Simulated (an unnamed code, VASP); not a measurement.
# CdSnAs2: VASP beside the unnamed code, part 2 of 2

Aim: how closely do two programs agree when they are given the same cell, functional and k mesh? The cell is taken from a series of runs on this material, whose earlier steps may have relaxed, scaled, displaced or heated it; both programs get it as it stands.

VASP 6.6.1 and the unnamed code.

So far. Step 2 (VASP: single point, PBE0): The run ends at a pressure of 0.90 GPa, with forces up to 0.33 eV/Å.

### Step 3. The unnamed code: single point, PBE0

Level of this step: the unnamed code beside VASP: Kohn-Sham DFT, plane waves, PBE0 (unnamed code).

The unnamed code runs on its default PAW (the set named soft_2) files.

The same cell, functional, mesh and smearing now go to the unnamed code, which takes its cutoff from its data sets.

File input.yaml:

```yaml
crystal:
  lattice:
    - [-3.0471, 3.0471, 5.9591]
    - [3.0471, -3.0471, 5.9591]
    - [3.0471, 3.0471, -5.9591]
  atoms:
    - { symbol: Cd, position: [0.0, 0.0, 0.0] }
    - { symbol: Cd, position: [0.75, 0.25, 0.5] }
    - { symbol: Sn, position: [0.25, 0.75, 0.5] }
    - { symbol: Sn, position: [0.5, 0.5, 0.0] }
    - { symbol: As, position: [0.6247372906, 0.625, 0.4997372906] }
    - { symbol: As, position: [0.375, 0.8747372906, 0.9997372906] }
    - { symbol: As, position: [0.1252627094, 0.125, 0.5002627094] }
    - { symbol: As, position: [0.875, 0.3752627094, 0.0002627094] }
kpoints:
  mp_grid: { grid: [4, 4, 4] }
  band_path:
    path:
      - [0.0, 0.0, 0.0]
      - [0.0, 0.0, 0.5]
      - [0.25, 0.25, 0.25]
      - [0.0, 0.5, 0.0]
      - [0.5, 0.5, -0.5]
      - [0.31536603, 0.68463397, -0.31536603]
      - [-0.31536603, 0.31536603, 0.31536603]
      - [-0.13073205, 0.13073205, 0.5]
      - [-0.031536603, 0.031536603, 0.031536603]
    npoints: 1
hamiltonian:
  xc: pbe0
scf:
  occupations: { method: fermi_dirac, width: 0.02 }
  n_extra_bands: 6
output:
  eigenvalues: true
```

On the command line:

```sh
dft run input.yaml --threads 3 --pin off --max-ram 92160MiB --backend cuda --events-out ev --progress --plain --runs-dir out --devices 1 --max-vram 13GiB
```

Numbers of over 12 decimals in the logs are rounded to 6 here.

The program printed:

```text
scf.n_extra_bands = 6 over 64 filled bands (N_el = 128.0): the run solves 70 bands
GPUs: using 1 of 1 available (devices: 1).
Engine: dft, x86_64-unknown-linux-gnu
Pseudopotentials: kind: paw
Pseudopotential: Cd, paw, valence charge 20, recommended cutoff 420 eV (normal), Cd.paw
Pseudopotential: Sn, paw, valence charge 14, recommended cutoff 420 eV (normal), Sn.paw
Pseudopotential: As, paw, valence charge 15, recommended cutoff 420 eV (normal), As.paw
Functional definition: PBE0
  parameter a = 0.25
  parameter kappa = 0.804
  parameter beta = 0.066725
  exchange = (1 - a)*pbe_x(kappa = kappa, mu = beta*pi^2/3) + a*exact_x
  correlation = pbe_c(beta = beta)
device memory: the entry about to start is reckoned to put 4.4 GiB on a device that reports 42.8 GiB free (of which the cap on the GPU budget leaves the run 13.0 GiB)
GPU FFT provider: cuFFT
GPU libraries: cuBLAS 13.8.2, cuFFT 12.4.0, cuSOLVER 12.3.4
Crystal: 8 atoms, lattice volume = 221.317 Å³
Basis set: ecut = 420 eV, 4315 PW (Γ)
Bands: 70, of which v1, the nominal top of the filled ones, is band 64 counted from 1 (63 counted from 0)
Symmetry: 8 space group operations
Space group: I-42d (ITA 122), of the structure as read, at distance tolerance 6.0e-5 Å
k-points: 13 of 64 (time reversal used)
Non-local potential: Cd, projectors of the file, l = 0: 3, l = 1: 2, l = 2: 2, l = 3: 1
Non-local potential: Sn, projectors of the file, l = 0: 2, l = 1: 2, l = 2: 2, l = 3: 2
Non-local potential: As, projectors of the file, l = 0: 2, l = 1: 2, l = 2: 3, l = 3: 1
PAW form: soft (Blöchl's): semilocal exchange-correlation on the pseudo side does not see the compensation charge
PAW frozen core: Cd, regenerated for the run's functional, and the local potential with it (the file was generated under x = pbe(κ = 0.804, μ = 0.219515), c = pbe(β = 0.066725))
PAW frozen core: Sn, regenerated for the run's functional, and the local potential with it (the file was generated under x = pbe(κ = 0.804, μ = 0.219515), c = pbe(β = 0.066725))
PAW frozen core: As, regenerated for the run's functional, and the local potential with it (the file was generated under x = pbe(κ = 0.804, μ = 0.219515), c = pbe(β = 0.066725))
PAW one-centre angular grid: Cd, 590 points (default); XC on 64 Gauss nodes
PAW one-centre angular grid: Sn, 590 points (default); XC on 64 Gauss nodes
PAW one-centre angular grid: As, 590 points (default); XC on 64 Gauss nodes
Initial density: superposition of atomic densities (neutral atoms: chi_scale 0, normalization atom), corrected by the library's trained network
Initial wavefunctions: pseudopotential atomic-orbital guess
GPU buffer pool allocated for 125000 grid points (all kernels)
GPU transforms: local potential and band sums: pruned to the plane-wave sphere, on 50×50×50
Functional: x = pbe(κ = 0.804, μ = 0.219515), c = pbe(β = 0.066725), warm-up for x = 0.75 pbe(κ = 0.804, μ = 0.219515) + 0.25 exact, c = pbe(β = 0.066725)
SCF iter   1: F=—  HF=-47982.814329 eV  |F-HF|=—  |Δ(HF+E_count)|=         —  Δρ=1.29e-3  dr2=6.39e-3  ethr=1.77e-3  ⟨swp⟩=6.9  Hψ=3566  notcnv=0
preconditioner: auto → none  [insulator: Δε(μ)=0.134 eV  Ē_g=13.051 eV  σ=0.020 eV  W_gap=0.93  n_scr=60 (ndim 8)  ℏωp=21.2 eV  f_vac=0.131  D(μ)=0.14/eV (n_scr^D=0)]
SCF iter   2: F=—  HF=-47982.814235 eV  |F-HF|=—  |Δ(HF+E_count)|=   9.37e-5  Δρ=4.15e-4  dr2=7.14e-4  ethr=4.99e-6  ⟨swp⟩=5.2  Hψ=3143  notcnv=0
SCF iter   3: F=—  HF=-47982.814183 eV  |F-HF|=—  |Δ(HF+E_count)|=   5.21e-5  Δρ=2.02e-4  dr2=9.44e-5  ethr=5.58e-7  ⟨swp⟩=4.1  Hψ=2127  notcnv=0
SCF iter   4: F=—  HF=-47982.814283 eV  |F-HF|=—  |Δ(HF+E_count)|=   9.97e-5  Δρ=9.12e-5  dr2=2.42e-5  ethr=7.38e-8  ⟨swp⟩=4.2  Hψ=2359  notcnv=0
iter 5 solved again at ethr=1.13e-9 eV; its pass at ethr=1.89e-8 eV (dr2=1.44e-6 eV) is discarded
SCF iter   5: F=—  HF=-47982.814302 eV  |F-HF|=—  |Δ(HF+E_count)|=   1.89e-5  Δρ=3.04e-5  dr2=1.43e-6  ethr=1.13e-9  ⟨swp⟩=3.7  Hψ=4233  notcnv=0
SCF iter   6: F=—  HF=-47982.814305 eV  |F-HF|=—  |Δ(HF+E_count)|=   3.44e-6  Δρ=9.57e-6  dr2=1.32e-7  ethr=1.11e-9  ⟨swp⟩=3.0  Hψ=2082  notcnv=0
SCF iter   7: F=—  HF=-47982.814306 eV  |F-HF|=—  |Δ(HF+E_count)|=   4.04e-7  Δρ=1.95e-6  dr2=5.67e-9  ethr=1.04e-10  ⟨swp⟩=4.4  Hψ=2182  notcnv=0
SCF iter   8: F=-47982.814306 eV  HF=-47982.814306 eV  |F-HF|=1.18e-9  |Δ(HF+E_count)|=   1.76e-8  Δρ=6.04e-7  dr2=5.16e-10  ethr=4.52e-12 (applied; sched 4.43e-12)  ⟨swp⟩=4.2  Hψ=2732  notcnv=0
SCF 1 converged in 8 iterations: F = -47982.814306 eV  dr2 = 5.16e-10
  greatest PAW one-centre occupation: 1.000 electrons in one spin orbital (limit 2), on the Cd atom at site 1 (counted from 0), in its partial waves of l = 0
device memory: the entry about to start is reckoned to put 5.3 GiB (of the 5.4 GiB reckoned in all, the device holds 0.1 GiB already) on a device that reports 45.3 GiB free (of which the cap on the GPU budget leaves the run 12.9 GiB)
GPU FFT provider: cuFFT
GPU libraries: cuBLAS 13.8.2, cuFFT 12.4.0, cuSOLVER 12.3.4
Initial density: handed on by an earlier stage of this run
Initial wavefunctions: those handed on with the density
GPU buffer pool allocated for 125000 grid points (all kernels)
GPU transforms: local potential and band sums: pruned to the plane-wave sphere, on 50×50×50
Functional: x = 0.75 pbe(κ = 0.804, μ = 0.219515) + 0.25 exact, c = pbe(β = 0.066725)
Exchange kernel: α = 0.2500, full range, Wigner–Seitz truncation, v(0) = 20234.3408 eV·Å³, q-mesh 4×4×4, nearest image of the exchange supercell L = 24.38 Å, pair-density grid 32×32×32, without the augmentation charges, whose exchange is taken in its separable form by FFT convolution over the k-point mesh (sized by the pseudopotential files, 40×40×36 at the most), smooth part of the exact exchange by density-matrix convolution in up to 8.66 GiB of GPU memory as planned if the GPU has room (build and FFT work areas not counted)
Frozen-core exchange: fock
iter 1 solved again at ethr=3.43e-5 eV; its pass at ethr=1.00e-1 eV (dr2=4.39e-2 eV) is discarded
SCF iter   1: F=—  HF=-48000.432401 eV  |F-HF|=—  |Δ(HF+E_count)|=         —  Δρ=6.27e-3  dr2=7.88e-2  ethr=3.43e-5  ⟨swp⟩=5.4  Hψ=5137  notcnv=0
preconditioner: auto → Kerker (q_TF=auto, 2.490 Å⁻¹)  [metal: Δε(μ)=0.009 eV  Ē_g=11.054 eV  σ=0.020 eV  W_gap=0.11  n_scr=60 (ndim 8)  ℏωp=18.0 eV  f_vac=0.128  D(μ)=0.77/eV (n_scr^D=0)]
SCF iter   2: F=—  HF=-48000.463032 eV  |F-HF|=—  |Δ(HF+E_count)|=   3.06e-2  Δρ=3.82e-3  dr2=2.70e-2  ethr=3.43e-5  ⟨swp⟩=4.2  Hψ=2410  notcnv=0
preconditioner: auto → none  [insulator: Δε(μ)=0.196 eV  Ē_g=11.034 eV  σ=0.020 eV  W_gap=0.99  n_scr=60 (ndim 8)  ℏωp=18.0 eV  f_vac=0.128  D(μ)=0.02/eV (n_scr^D=0)]
SCF iter   3: F=—  HF=-48000.464078 eV  |F-HF|=—  |Δ(HF+E_count)|=   1.05e-3  Δρ=1.47e-3  dr2=4.57e-3  ethr=1.76e-5  ⟨swp⟩=5.0  Hψ=2422  notcnv=0
SCF iter   4: F=—  HF=-48000.463419 eV  |F-HF|=—  |Δ(HF+E_count)|=   6.59e-4  Δρ=6.44e-4  dr2=7.85e-4  ethr=3.08e-6  ⟨swp⟩=4.8  Hψ=2395  notcnv=0
SCF iter   5: F=—  HF=-48000.463506 eV  |F-HF|=—  |Δ(HF+E_count)|=   8.62e-5  Δρ=2.47e-4  dr2=9.88e-5  ethr=5.07e-7  ⟨swp⟩=5.1  Hψ=2198  notcnv=0  defer=2
SCF iter   6: F=-48000.463544 eV  HF=-48000.463546 eV  |F-HF|=1.85e-6  |Δ(HF+E_count)|=   4.02e-5  Δρ=5.28e-5  dr2=4.79e-6  ethr=5.85e-8  ⟨swp⟩=5.2  Hψ=2297  notcnv=0
SCF 2 stopped early in 6 iterations: F = -48000.463544 eV  dr2 = 4.79e-6
hybrid outer 1: dexx = +8.139e-2 eV, tail = 4.01e-4 eV
GPU FFT provider: cuFFT
GPU libraries: cuBLAS 13.8.2, cuFFT 12.4.0, cuSOLVER 12.3.4
GPU buffer pool allocated for 125000 grid points (all kernels)
GPU transforms: local potential and band sums: pruned to the plane-wave sphere, on 50×50×50
Exchange kernel: α = 0.2500, full range, Wigner–Seitz truncation, v(0) = 20234.3408 eV·Å³, q-mesh 4×4×4, nearest image of the exchange supercell L = 24.38 Å, pair-density grid 32×32×32, without the augmentation charges, whose exchange is taken in its separable form by FFT convolution over the k-point mesh (sized by the pseudopotential files, 40×40×36 at the most), smooth part of the exact exchange by density-matrix convolution in up to 8.66 GiB of GPU memory as planned if the GPU has room (build and FFT work areas not counted)
Frozen-core exchange: fock
SCF iter   1: F=—  HF=-48000.464745 eV  |F-HF|=—  |Δ(HF+E_count)|=         —  Δρ=5.67e-5  dr2=3.67e-6  ethr=1.57e-6  ⟨swp⟩=5.5  Hψ=1994  notcnv=0
preconditioner: auto → none  [insulator: Δε(μ)=0.824 eV  Ē_g=11.007 eV  σ=0.020 eV  W_gap=1.00  n_scr=60 (ndim 8)  ℏωp=18.0 eV  f_vac=0.129  D(μ)=0.00/eV (n_scr^D=0)]
SCF iter   2: F=—  HF=-48000.464758 eV  |F-HF|=—  |Δ(HF+E_count)|=   1.26e-5  Δρ=3.92e-5  dr2=2.82e-6  ethr=2.55e-9  ⟨swp⟩=5.2  Hψ=3508  notcnv=0
SCF iter   3: F=—  HF=-48000.464758 eV  |F-HF|=—  |Δ(HF+E_count)|=   4.44e-8  Δρ=1.77e-5  dr2=3.47e-7  ethr=2.09e-9  ⟨swp⟩=4.4  Hψ=2014  notcnv=0  defer=6
SCF iter   4: F=-48000.464758 eV  HF=-48000.464758 eV  |F-HF|=2.50e-8  |Δ(HF+E_count)|=   3.02e-8  Δρ=3.76e-6  dr2=3.65e-8  ethr=2.64e-10  ⟨swp⟩=5.2  Hψ=2369  notcnv=0  defer=1
SCF 3 converged in 4 iterations: F = -48000.464758 eV  dr2 = 3.65e-8
hybrid outer 2: dexx = +6.081e-6 eV, tail = 3.03e-7 eV, Δε = 6.22e-3 eV (about 2.78e-4 eV left of the loop's levels)
device memory: the entry about to start is reckoned to put 1.5 GiB on a device that reports 41.5 GiB free (of which the cap on the GPU budget leaves the run 13.0 GiB)
NSCF: frozen V_eff on 9 k-points
hybrid SCF converged: 2 outer / 10 inner (+8 warm-up), last move |dexx| = 6.08e-6 eV, tail = 3.03e-7 eV
Stability not checked: this state was not tested for a lower state beside it, because the functional holds exact exchange (a hybrid, or Hartree-Fock), whose exchange loop this test does not read (fock_operator; see scf.lower_state_search)
Free energy (F): -48000.464758 eV
Frozen-core exchange: fock
Harris-Foulkes:  -48000.464758 eV  (|F-HF|=2.50e-8)
Internal energy: -48000.464758 eV  (E = F + TS)
E sigma→0 (E₀):  -48000.464758 eV
Fermi energy:    8.290082 eV
--- Per-component energies (eV) ---
  E_band       = -2640.228560
  E_kinetic    = 1794.790346
  E_local      = -17687.751256  (includes V_loc(G=0)·N_el)
  E_nonlocal   = -2681.525405
  E_hartree    = 9081.103785
  E_xc         = -1099.790339
  E_vxc        = -732.221118  (∫ρ·V_xc dr)
  E_exx        = -546.926477  (= α·E_x^exact, valence–valence)
  E_paw        = -23588.508352  (= ΣΔE_a)
  E_vpaw       = -401.859830  (= ΣTr[D̂ρ^β])
  E_aug_tail   = 0.000061  (compensation charges beyond the density's cutoff)
  E_ewald      = -13268.026740
  E_core_change = -3.830379  (= ΣΔE_core)
  E_smearing   = -0.000000  (= −TS)
  E_closure    = 0.000000  (closes the sum)
  Σ components = -48000.464758   (vs F -48000.464758, Δ=-7.28e-12)
--- Band table (eV; the first three rows and the last of 13) ---
  k-point 0: bands = [... 60 lower, 5.3229, 7.7451, 7.7451, 7.8773, 8.7028, 10.3152, 10.8626, 12.2768, ... 2 higher]
  k-point 1: bands = [... 60 lower, 5.8708, 6.1295, 6.6834, 7.4854, 10.4659, 10.7677, 11.7405, 12.0078, ... 2 higher]
  k-point 2: bands = [... 60 lower, 6.6281, 6.6281, 7.0409, 7.0409, 9.6989, 9.6989, 11.6483, 11.6483, ... 2 higher]
  k-point 12: bands = [... 60 lower, 5.9906, 5.9906, 6.4734, 6.4734, 10.3964, 10.3964, 10.4981, 10.4981, ... 2 higher]
```

It took 79 s on 1 × NVIDIA H100 80GB HBM3 (shared by up to 6 runs) with 3 threads of AMD EPYC 7R13 (Zen 3), shared host; peak memory 2.1 GiB.

Reading the cycles: dr2 is the Hartree energy of the density residual (eV), the measure of convergence; HF is the Harris–Foulkes estimate of the energy, which meets the free energy F at convergence.

### Step 4. Side by side

Known differences besides the potentials themselves: exact exchange at q = 0 is treated differently, which shows on coarse meshes; VASP keeps PBE cores, the unnamed code makes them for the functional; the data sets hold 128 valence electrons in the unnamed code (on its default PAW (the set named soft_2) files) and 72 in VASP; the cutoff is 420 eV in the unnamed code and 400 eV in VASP; VASP takes a coarser grid for exact exchange (PRECFOCK = Fast). Total energies have different zeros and are not compared.

The two programs side by side:

```tsv
quantity	unnamed code	VASP	difference
gap on the k mesh (eV)	0.826	0.856	-0.030
```

A gap on the mesh is an upper bound, since the band edges may lie between its points.

### Step 5. Summary of results

```
difference in gap on the k mesh (single point, PBE0) : -0.030 eV
```

**Reading.** The difference in gap on the k mesh is -0.030 eV (single point, PBE0), within the 0.08 eV picked in this series as the mark of a large difference. The data sets hold unlike numbers of valence electrons (128 in the unnamed code and 72 in VASP), so part of the differences may come from the potentials. Such differences can come from data sets, numerical settings and the points named under the comparisons, not from the functional's error against experiment.

[Lines on the potential files, build, host, timing and source positions are cut from VASP's logs without a mark.]

[Logs are printed without paths, hosts, clocks, repeated set-up lines and the standing remarks that a program may print on its own settings, such as how far it seeks lower states.]

[Hosts, paths, dates, database ids (printed as entryN), source tags and the programs' standing remarks are cut or masked in the printed files.]

[VASP runs that did not converge can be left out without a line of their own.]
